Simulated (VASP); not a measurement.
Wanted: the native input for a VASP 6.6.1 run.

```yaml
Task: single point
Functional: PBE
Potentials_or_basis: VASP PAW PBE potentials, release 64 (As, Ca_sv, Zn)
Cutoff: 520 eV
k_mesh: 2 × 2 × 2
Occupations: gaussian, width 0.1 eV
Spin: no spin polarisation
Dipole_correction: no
Further_INCAR_settings: LREAL = Auto; ALGO = Normal; EDIFF = 1e-06; NBANDS = 98
```

The structure of Ca3Zn8As8 (a cell with a defect) lies in POSCAR:

```
Ca3Zn8As8
1.0
    8.3207255800      0.0000009100      0.0000000000
   -4.1603620000      7.2059601800      0.0000000000
    0.0000000000      0.0000000000      7.0072410000
As Ca Zn
8 3 8
Direct
    0.1623462623      0.3259915117      0.2628282658
    0.3453699592      0.1839875121      0.7558037464
    0.1501043776      0.8099776737      0.2416700096
    0.3358972318      0.6731153896      0.7365980419
    0.6359803596      0.2837782017      0.2926696827
    0.8396861217      0.1890286932      0.7576023145
    0.6609537109      0.8151390310      0.2435533472
    0.8517083805      0.7152422573      0.7069361536
    0.0083918900      0.0174738674     -0.0010233700
    0.4905375814     -0.0182561995      0.0004032971
    0.8421728045      0.4991697350     -0.0004640914
    0.1729534343      0.3414609269      0.6300295651
    0.3043006453      0.1416009383      0.3803465587
    0.1912967975      0.8534466847      0.6219135320
    0.3310332607      0.6576165536      0.3693423703
    0.6719849604      0.3528321452      0.6308731211
    0.8374403037      0.1456368356      0.3775304717
    0.6622653182      0.8574422066      0.6190878835
    0.8186444566      0.6462350802      0.3687301464
```

These files were run (other wordings do the same):

INCAR

```
SYSTEM = Ca3Zn8As8
ALGO     = Normal         ! electronic algorithm
EDIFF    = 1E-6           ! SCF threshold, eV
ENCUT    = 520            ! plane-wave cutoff, eV
GGA      = PE             ! functional
ISIF     = 2              ! what is computed and relaxed
ISMEAR   = 0              ! smearing method
LASPH    = .TRUE.         ! aspherical terms in the spheres
LCHARG   = .TRUE.         ! write CHGCAR
LELF     = .TRUE.         ! ELF
LREAL    = Auto         
LVHAR    = .TRUE.       
LWAVE    = .FALSE.        ! write WAVECAR
NBANDS   = 98             ! bands
NELM     = 100            ! most SCF steps
PREC     = Accurate       ! precision mode
SIGMA    = 0.1            ! smearing width, eV
```

KPOINTS

```
k-points
0
G
  2 2 2
  0 0 0
```

Potentials or basis: VASP PAW PBE potentials, release 64 (As, Ca_sv, Zn).

Launch:

```bash
$ cat potpaw_PBE.64/As/POTCAR potpaw_PBE.64/Ca_sv/POTCAR potpaw_PBE.64/Zn/POTCAR > POTCAR
$ mpirun -np 1 vasp_std > vasp.out
```

It gave:

| Item | Value |
| --- | --- |
| Pressure | 1.8 GPa |
| Largest force | 1.266 eV/Å |
| Band gap on the k mesh | none (metal or under the smearing width) |

Caveat: the k mesh is coarse (spacing up to 0.45 Å⁻¹), so the values aren't converged.

Wall time 7.7 min on 1 thread of Intel(R) Xeon(R) Platinum 8488C (Sapphire Rapids), with other jobs on the host, peak memory 0.6 GiB.
